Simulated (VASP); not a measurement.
# BaGaGeH (P3m1) in VASP: further runs

Runs on BaGaGeH. Level: PBEsol. Tasks: electric field gradients.

Program: VASP 6.6.1. These are calculated values, not measurements. Logs are shortened: lines on timing, memory, paths and dates and some standing lists are left out, and cuts for length are marked.

**1. The cell of the first run**

It takes space group P3m1 (No. 156, trigonal). Conventional cell: a = 4.376 Å, b = 4.376 Å, c = 5.269 Å, α = 90.00°, β = 90.00°, γ = 120.00°. Ba (site symmetry 3m) has 3 H at 2.60 Å and 3 Ge at 3.45 Å and 3 Ga at 3.46 Å within 3.5 Å. Ga (site symmetry 3m) has 1 H at 1.75 Å within 2.3 Å. Within 3.5 Å of Ge (site symmetry 3m) lie 3 Ga at 2.59 Å and 3 H at 3.42 Å and 3 Ba at 3.45 Å. Within 2.3 Å of H (site symmetry 3m) lie 1 Ga at 1.75 Å.

**2. Electric field gradients, PBEsol**

INCAR

```
PREC = Accurate
ENCUT = 410
EDIFF = 1E-8
ISMEAR = -1
SIGMA = 0.02
LREAL = False
LASPH = True
NELM = 120
ALGO = Normal
ISIF = 2
LWAVE = False
LCHARG = False
GGA = PS
LEFG = True
NBANDS = 27
GGA_COMPAT = False
```

KPOINTS

```
Automatic mesh
0
Gamma
  8 8 6
```

POSCAR

```
BaGaGeH
1.0
    4.3757982845      0.0000000000      0.0000000000
   -2.1878991422      3.7895524762      0.0000000000
    0.0000000000      0.0000000000      5.2687000000
Ba Ga Ge H
1 1 1 1
Direct
    0.3333333333      0.6666666667      0.0000000000
    0.0000000000      0.0000000000      0.5506000000
    0.6666666667      0.3333333333      0.4463000000
    0.0000000000      0.0000000000      0.8830000000
```

Potentials or basis: VASP PAW PBE potentials, release 64 (Ba_sv, Ga_d, Ge_d, H).

Run with:

```
$ cat potpaw_PBE.64/Ba_sv/POTCAR potpaw_PBE.64/Ga_d/POTCAR potpaw_PBE.64/Ge_d/POTCAR potpaw_PBE.64/H/POTCAR > POTCAR
$ mpirun -np 1 vasp_std > vasp.out
```

OUTCAR:

```text
PREC = Accurate
   ENCUT = 410
   EDIFF = 1E-8
   ISMEAR = -1
   LREAL = False
   LASPH = True
   NELM = 120
   ISIF = 2
   GGA = PS

 ion  position               nearest neighbor table
   1  0.333  0.667  0.000-   4 2.60   4 2.60   4 2.60   3 3.45   3 3.45   3 3.45   2 3.46   2 3.46
                             2 3.46
   2  0.000  0.000  0.551-   4 1.75   3 2.59   3 2.59   3 2.59   1 3.46   1 3.46   1 3.46
   3  0.667  0.333  0.446-   2 2.59   2 2.59   2 2.59   1 3.45   1 3.45   1 3.45
   4  0.000  0.000  0.883-   2 1.75   1 2.60   1 2.60   1 2.60

  LATTYP: Found a hexagonal cell.
 ALAT       =     4.3757982845
 C/A-ratio  =     1.2040545879

  Lattice vectors:

 A1 = (   4.3757982845,   0.0000000000,   0.0000000000)
 A2 = (  -2.1878991422,   3.7895524762,   0.0000000000)
 A3 = (   0.0000000000,   0.0000000000,   5.2687000000)

Analysis of symmetry for initial positions (statically):
=====================================================================
 Subroutine PRICEL returns:
 Original cell was already a primitive cell.

 Routine SETGRP: Setting up the symmetry group for a
 hexagonal supercell.

 Subroutine GETGRP returns: Found  6 space group operations
 (whereof  6 operations were pure point group operations)
 out of a pool of 24 trial point group operations.

The static configuration has the point symmetry C_3v.

Analysis of symmetry for dynamics (positions and initial velocities):
=====================================================================
 Subroutine PRICEL returns:
 Original cell was already a primitive cell.

 Routine SETGRP: Setting up the symmetry group for a
 hexagonal supercell.

 Subroutine GETGRP returns: Found  6 space group operations
 (whereof  6 operations were pure point group operations)
 out of a pool of 24 trial point group operations.

The dynamic configuration has the point symmetry C_3v.

 Subroutine INISYM returns: Found  6 space group operations
 (whereof  6 operations are pure point group operations),
 and found     1 'primitive' translations

----------------------------------------------------------------------------------------

                                     Primitive cell

  volume of cell :      87.3673

  direct lattice vectors                    reciprocal lattice vectors
     4.375798285  0.000000000  0.000000000     0.228529730  0.131941701  0.000000000
    -2.187899142  3.789552476  0.000000000     0.000000000  0.263883402  0.000000000
     0.000000000  0.000000000  5.268700000     0.000000000  0.000000000  0.189800140

  length of vectors
     4.375798285  4.375798284  5.268700000     0.263883402  0.263883402  0.189800140

  position of ions in fractional coordinates (direct lattice)
     0.333333333  0.666666667  0.000000000
     0.000000000  0.000000000  0.550600000
     0.666666667  0.333333333  0.446300000
     0.000000000  0.000000000  0.883000000

  ion indices of the primitive-cell ions
   primitive index   ion index
                 1           1
                 2           2
                 3           3
                 4           4

----------------------------------------------------------------------------------------

 KPOINTS: Automatic mesh

Automatic generation of k-mesh.
 Grid dimensions read from file:
 generate k-points for:    8    8    6

 Generating k-lattice:

  Cartesian coordinates                     Fractional coordinates (reciprocal lattice)
     0.028566216  0.016492713  0.000000000     0.125000000  0.000000000  0.000000000
     0.000000000  0.032985425  0.000000000     0.000000000  0.125000000  0.000000000
     0.000000000  0.000000000  0.031633357     0.000000000  0.000000000  0.166666667

  Length of vectors
     0.032985425  0.032985425  0.031633357
[... 38 lines left out ...]
   total plane-waves  NPLWV =  32400
   dimension x,y,z NGX =    30 NGY =   30 NGZ =   36
   dimension x,y,z NGXF=    60 NGYF=   60 NGZF=   72
   ions per type =               1   1   1   1
   NGX,Y,Z   is equivalent  to a cutoff of  11.40, 11.40, 11.36 a.u.
   NGXF,Y,Z  is equivalent  to a cutoff of  22.80, 22.80, 22.72 a.u.
 SYSTEM =  unknown system
   PREC   = accura    normal or accurate (medium, high low for compatibility)
   ISTART =      0    job   : 0-new  1-cont  2-samecut
   ICHARG =      2    charge: 1-file 2-atom 10-const
   ISPIN  =      1    spin polarized calculation?
   LNONCOLLINEAR =      F non collinear calculations
   LSORBIT =      F    spin-orbit coupling
   LASPH  =      T    aspherical Exc in radial PAW
   ENCUT  =  410.0 eV  30.13 Ry    5.49 a.u.   7.22  7.22  8.70*2*pi/ulx,y,z
   NELM   =    120;   NELMIN=  2; NELMDL= -5     # of ELM steps
   EDIFF  = 0.1E-07   stopping-criterion for ELM
   LREAL  =      F    real-space projection
   EDIFFG = 0.1E-06   stopping-criterion for IOM
   NSW    =      0    number of steps for IOM
   IBRION =     -1    ionic relax: 0-MD 1-quasi-New 2-CG
   NFREE  =      0    steps in history (QN), initial steepest desc. (CG)
   ISIF   =      2    stress and relaxation
   ISYM   =      2    0-nonsym 1-usesym 2-fastsym
   POTIM  = 0.5000    time-step for ionic-motion
   TEBEG  =    0.0;   TEEND  =   0.0 temperature during run
   PSTRESS=    0.0 pullay stress
   NELECT =      38.0000    total number of electrons
   NUPDOWN=      -1.0000    fix difference up-down
   EMIN   =  10.00;   EMAX   =-10.00  energy-range for DOS
   EFERMI =   0.00;   METHOD = LEGACY
   ISMEAR =    -1;   SIGMA  =   0.02  broadening in eV -4-tet -1-fermi 0-gaus
   EFERMI_NEDOS =   21; number of points for ismear=-14 and -15
   IALGO  =     38    algorithm
   IMIX   =      4    mixing-type and parameters
     AMIX     =   0.40;   BMIX     =  1.00
     AMIX_MAG =   1.60;   BMIX_MAG =  1.00
  volume/ion in A,a.u.               =      21.84       147.40
  Fermi-wavevector in a.u.,A,eV,Ry     =   1.240375  2.343970 20.932986  1.538531
  Thomas-Fermi vector in A             =   2.374819
   LORBIT       =      0    0 simple, 1 ext, 2 COOP (PROOUT), +10 PAW based schemes
   GGA     = PS    functional components
   LHFCALC =     F    Hartree Fock is set to
   AEXX    =    0.0000 exact exchange contribution
   IVDW    =     0    specifies the selected vdW correction
   LEPSILON=     F    determine dielectric tensor
   LRPA    =     F    only Hartree local field effects (RPA)
 non-spin polarized calculation
  energy-cutoff  :      410.00
  volume of cell :       87.37
 maximum number of plane-waves:      1662
 NGX is ok and might be reduce to    30
   NGX = 15   NGY = 15   NGZ = 17

 number of electron      37.9999989 magnetization

 Free energy of the ion-electron system (eV)
  ---------------------------------------------------
  ext. energy  EPLUGINS =         0.00000000
  ---------------------------------------------------
  free energy    TOTEN  =       -15.81441112 eV

  energy without entropy =      -15.81432705  energy(sigma->0) =      -15.81436908

 E-fermi :   3.3893     XC(G=0):  -9.7443

 val. band max:        3.3323586781   @ k =   0.0000   0.0000   0.5000
 cond. band min:       3.4303747652   @ k =   0.0000   0.0000   0.5000
 fundamental gap:      0.0980160871
 Fermi energy:         3.3893190437

 k-point     1 :       0.0000    0.0000    0.0000
  band No.  band energies     occupation
      1     -24.2077      2.00000
      2     -20.3278      2.00000
      3     -20.3278      2.00000
      4     -20.2749      2.00000
      5     -20.2749      2.00000
      6     -20.2630      2.00000
[... 709 lines left out ...]
     26       9.9021      0.00000
     27      10.3067      0.00000

 [... further k-points ...]

------------------------ aborting loop because EDIFF is reached ----------------------------------------

  FORCE on cell =-STRESS in cart. coord.  units (eV):
  Direction    XX          YY          ZZ          XY          YZ          ZX
  --------------------------------------------------------------------------------------
  -------------------------------------------------------------------------------------
  Total       -1.4043790     -1.4043790     -1.4205925     -0.0000000     -0.0000000      0.0000000
  in kB      -25.7540914    -25.7540914    -26.0514213     -0.0000000     -0.0000000      0.0000000
  external PRESSURE =     -25.8532014 kB  Pullay stress =       0.0000000 kB

 VOLUME and BASIS-vectors are now :
 -----------------------------------------------------------------------------
  energy-cutoff  :      410.00
  volume of cell :       87.37
      direct lattice vectors                 reciprocal lattice vectors
     4.375798285  0.000000000  0.000000000     0.228529730  0.131941701  0.000000000
    -2.187899142  3.789552476  0.000000000     0.000000000  0.263883402  0.000000000
     0.000000000  0.000000000  5.268700000     0.000000000  0.000000000  0.189800140

 POSITION                                       TOTAL-FORCE (eV/Angst)
 -----------------------------------------------------------------------------------
     -0.00000      2.52637      0.00000         0.000000     -0.000000      0.003604
      0.00000      0.00000      2.90095        -0.000000      0.000000     -0.019009
      2.18790      1.26318      2.35142         0.000000     -0.000000      0.055544
      0.00000      0.00000      4.65226         0.000000     -0.000000     -0.040139
 -----------------------------------------------------------------------------------
    total drift:                                0.000001     -0.000001      0.000468

  FREE ENERGIE OF THE ION-ELECTRON SYSTEM (eV)
  ---------------------------------------------------
  free  energy   TOTEN  =       -15.8144111157 eV

  energy  without entropy=      -15.8143270459  energy(sigma->0) =      -15.81436908

 Electric field gradients (V/A^2)
---------------------------------------------------------------------
 ion       V_xx      V_yy      V_zz      V_xy      V_xz      V_yz
---------------------------------------------------------------------
   1     -24.415   -24.415    48.830     0.000     0.000    -0.000
   2     -10.121   -10.124    20.245    -0.002     0.000    -0.000
   3      36.774    36.784   -73.559     0.008    -0.000     0.000
   4      -1.745    -1.744     3.489     0.001    -0.000     0.000
---------------------------------------------------------------------

 Electric field gradients after diagonalization (V/A^2)
 (convention: |V_zz| > |V_xx| > |V_yy|)
----------------------------------------------------------------------
 ion       V_xx      V_yy      V_zz     asymmetry (V_yy - V_xx)/ V_zz
----------------------------------------------------------------------
   1     -24.415   -24.414    48.830       0.000
   2     -10.125   -10.120    20.245       0.000
   3      36.789    36.770   -73.559       0.000
   4      -1.745    -1.744     3.489       0.000
----------------------------------------------------------------------

           NMR quadrupolar parameters

 Cq : quadrupolar parameter    Cq=e*Q*V_zz/h
 eta: asymmetry parameters     (V_yy - V_xx)/ V_zz
 Q  : nuclear electric quadrupole moment in mb (millibarn)
----------------------------------------------------------------------
 ion       Cq(MHz)       eta       Q (mb)
----------------------------------------------------------------------
   1       0.118       0.000       1.000
   2       0.049       0.000       1.000
   3      -0.178       0.000       1.000
   4       0.008       0.000       1.000
----------------------------------------------------------------------
```

Wall time 66 s (1 thread of AMD EPYC 7R43 (Zen 3), shared host); peak memory 0.21 GiB.

What came out:

| Property | Result |
| --- | --- |
| Free energy | -15.8144 eV |
| Pressure | -2.6 GPa |
| Largest force | 0.056 eV/Å |
| Band gap on the k mesh | 0.10 eV |
| Largest electric field gradient by atom | Ba +48.8; Ga +20.2; Ge -73.6; H +3.5 V/Å² |

Forces on the atoms (eV/Å):
```
Ba   0.000  0.000  0.004
Ga   0.000  0.000 -0.019
Ge   0.000  0.000  0.056
H    0.000  0.000 -0.040
```

Levels at points of the mesh, in eV from the valence-band top:
```csv
k point,band 16,band 17,band 18,band 19,band 20,band 21,band 22,band 23
"(0.00, 0.00, 0.00)",-4.47,-1.22,-0.47,-0.47,0.43,3.44,3.44,3.97
"(0.50, 0.00, 0.00)",-6.63,-3.20,-1.24,-0.56,0.54,1.73,3.03,3.40
"(0.00, 0.00, 0.50)",-5.56,-0.05,0.00,0.00,0.10,1.77,1.77,2.66
"(0.50, 0.00, 0.50)",-6.10,-3.51,-1.75,-1.00,1.62,3.28,3.67,5.48
```

Electric field gradients, principal values (V/Å²):
```
atom    least   middle  greatest (by size)
1 Ba  -24.414  -24.415              48.830
2 Ga  -10.120  -10.125              20.245
3 Ge   36.770   36.789             -73.559
 4 H   -1.744   -1.745               3.489
```

Caveat: without QUAD_EFG the Cq values of the log hold for a quadrupole moment of 1 mb, not for the nuclei; the PAW data sets were made with another functional, which shifts forces and pressure a little; spin-orbit coupling is left out, which moves the levels of the heavy elements.

**3. Electric field gradients, PBEsol**

INCAR

```
SYSTEM = BaGaGeH
PREC = Accurate
ENCUT = 410
EDIFF = 1E-8
ISMEAR = -1
SIGMA = 0.02
LREAL = .False.
LASPH = .True.
NELM = 120
ALGO = Normal
ISIF = 2
LWAVE = .False.
LCHARG = .False.
GGA = PS
LEFG = .True.
NBANDS = 27
GGA_COMPAT = .False.
```

KPOINTS

```
Automatic mesh
0
Gamma
  8 8 6
  0 0 0
```

POSCAR is that of step 2.

Potentials or basis: VASP PAW PBE potentials, release 64 (Ba_sv, Ga_d, Ge_d, H).

Run with:

```
$ cat potpaw_PBE.64/Ba_sv/POTCAR potpaw_PBE.64/Ga_d/POTCAR potpaw_PBE.64/Ge_d/POTCAR potpaw_PBE.64/H/POTCAR > POTCAR
$ mpirun -np 1 vasp_std > vasp.out
```

OUTCAR:

```text
SYSTEM = BaGaGeH
   PREC = Accurate
   ENCUT = 410
   EDIFF = 1E-8
   ISMEAR = -1
   LREAL = .False.
   LASPH = .True.
   NELM = 120
   ISIF = 2
   GGA = PS

 ion  position               nearest neighbor table
   1  0.333  0.667  0.000-   4 2.60   4 2.60   4 2.60   3 3.45   3 3.45   3 3.45   2 3.46   2 3.46
                             2 3.46
   2  0.000  0.000  0.551-   4 1.75   3 2.59   3 2.59   3 2.59   1 3.46   1 3.46   1 3.46
   3  0.667  0.333  0.446-   2 2.59   2 2.59   2 2.59   1 3.45   1 3.45   1 3.45
   4  0.000  0.000  0.883-   2 1.75   1 2.60   1 2.60   1 2.60

[... 953 lines left out ...]
 ion       V_xx      V_yy      V_zz      V_xy      V_xz      V_yz
---------------------------------------------------------------------
   1     -24.415   -24.415    48.830     0.000     0.000    -0.000
   2     -10.121   -10.124    20.245    -0.002     0.000    -0.000
   3      36.774    36.784   -73.559     0.008    -0.000     0.000
   4      -1.745    -1.744     3.489     0.001    -0.000     0.000
---------------------------------------------------------------------

 Electric field gradients after diagonalization (V/A^2)
 (convention: |V_zz| > |V_xx| > |V_yy|)
----------------------------------------------------------------------
 ion       V_xx      V_yy      V_zz     asymmetry (V_yy - V_xx)/ V_zz
----------------------------------------------------------------------
   1     -24.415   -24.414    48.830       0.000
   2     -10.125   -10.120    20.245       0.000
   3      36.789    36.770   -73.559       0.000
   4      -1.745    -1.744     3.489       0.000
----------------------------------------------------------------------

           NMR quadrupolar parameters

 Cq : quadrupolar parameter    Cq=e*Q*V_zz/h
 eta: asymmetry parameters     (V_yy - V_xx)/ V_zz
 Q  : nuclear electric quadrupole moment in mb (millibarn)
----------------------------------------------------------------------
 ion       Cq(MHz)       eta       Q (mb)
----------------------------------------------------------------------
   1       0.118       0.000       1.000
   2       0.049       0.000       1.000
   3      -0.178       0.000       1.000
   4       0.008       0.000       1.000
----------------------------------------------------------------------
```

It took 68 s on 1 thread of AMD EPYC 7R43 (Zen 3), shared host; peak memory 0.21 GiB.

Results:

- Free energy: -15.8144 eV
- Pressure: -2.6 GPa
- Largest force: 0.056 eV/Å
- Band gap on the k mesh: 0.10 eV
- Largest electric field gradient by atom: Ba +48.8; Ga +20.2; Ge -73.6; H +3.5 V/Å²

Forces on the atoms (eV/Å):
```
Ba   0.000  0.000  0.004
Ga   0.000  0.000 -0.019
Ge   0.000  0.000  0.056
H    0.000  0.000 -0.040
```

Levels at points of the mesh, in eV from the valence-band top:
```csv
k point,band 17,band 18,band 19,band 20,band 21,band 22
"(0.00, 0.00, 0.00)",-1.22,-0.47,-0.47,0.43,3.44,3.44
"(0.50, 0.00, 0.00)",-3.20,-1.24,-0.56,0.54,1.73,3.03
"(0.00, 0.00, 0.50)",-0.05,0.00,0.00,0.10,1.77,1.77
"(0.50, 0.00, 0.50)",-3.51,-1.75,-1.00,1.62,3.28,3.67
```

Electric field gradients, principal values (V/Å²):
| atom | least | middle | greatest (by size) |
| --- | --- | --- | --- |
| 1 Ba | -24.414 | -24.415 | 48.830 |
| 2 Ga | -10.120 | -10.125 | 20.245 |
| 3 Ge | 36.770 | 36.789 | -73.559 |
| 4 H | -1.744 | -1.745 | 3.489 |

Caveat: without QUAD_EFG the Cq values of the log hold for a quadrupole moment of 1 mb, not for the nuclei; the PAW data sets were made with another functional, which shifts forces and pressure a little; spin-orbit coupling is left out, which moves the levels of the heavy elements.
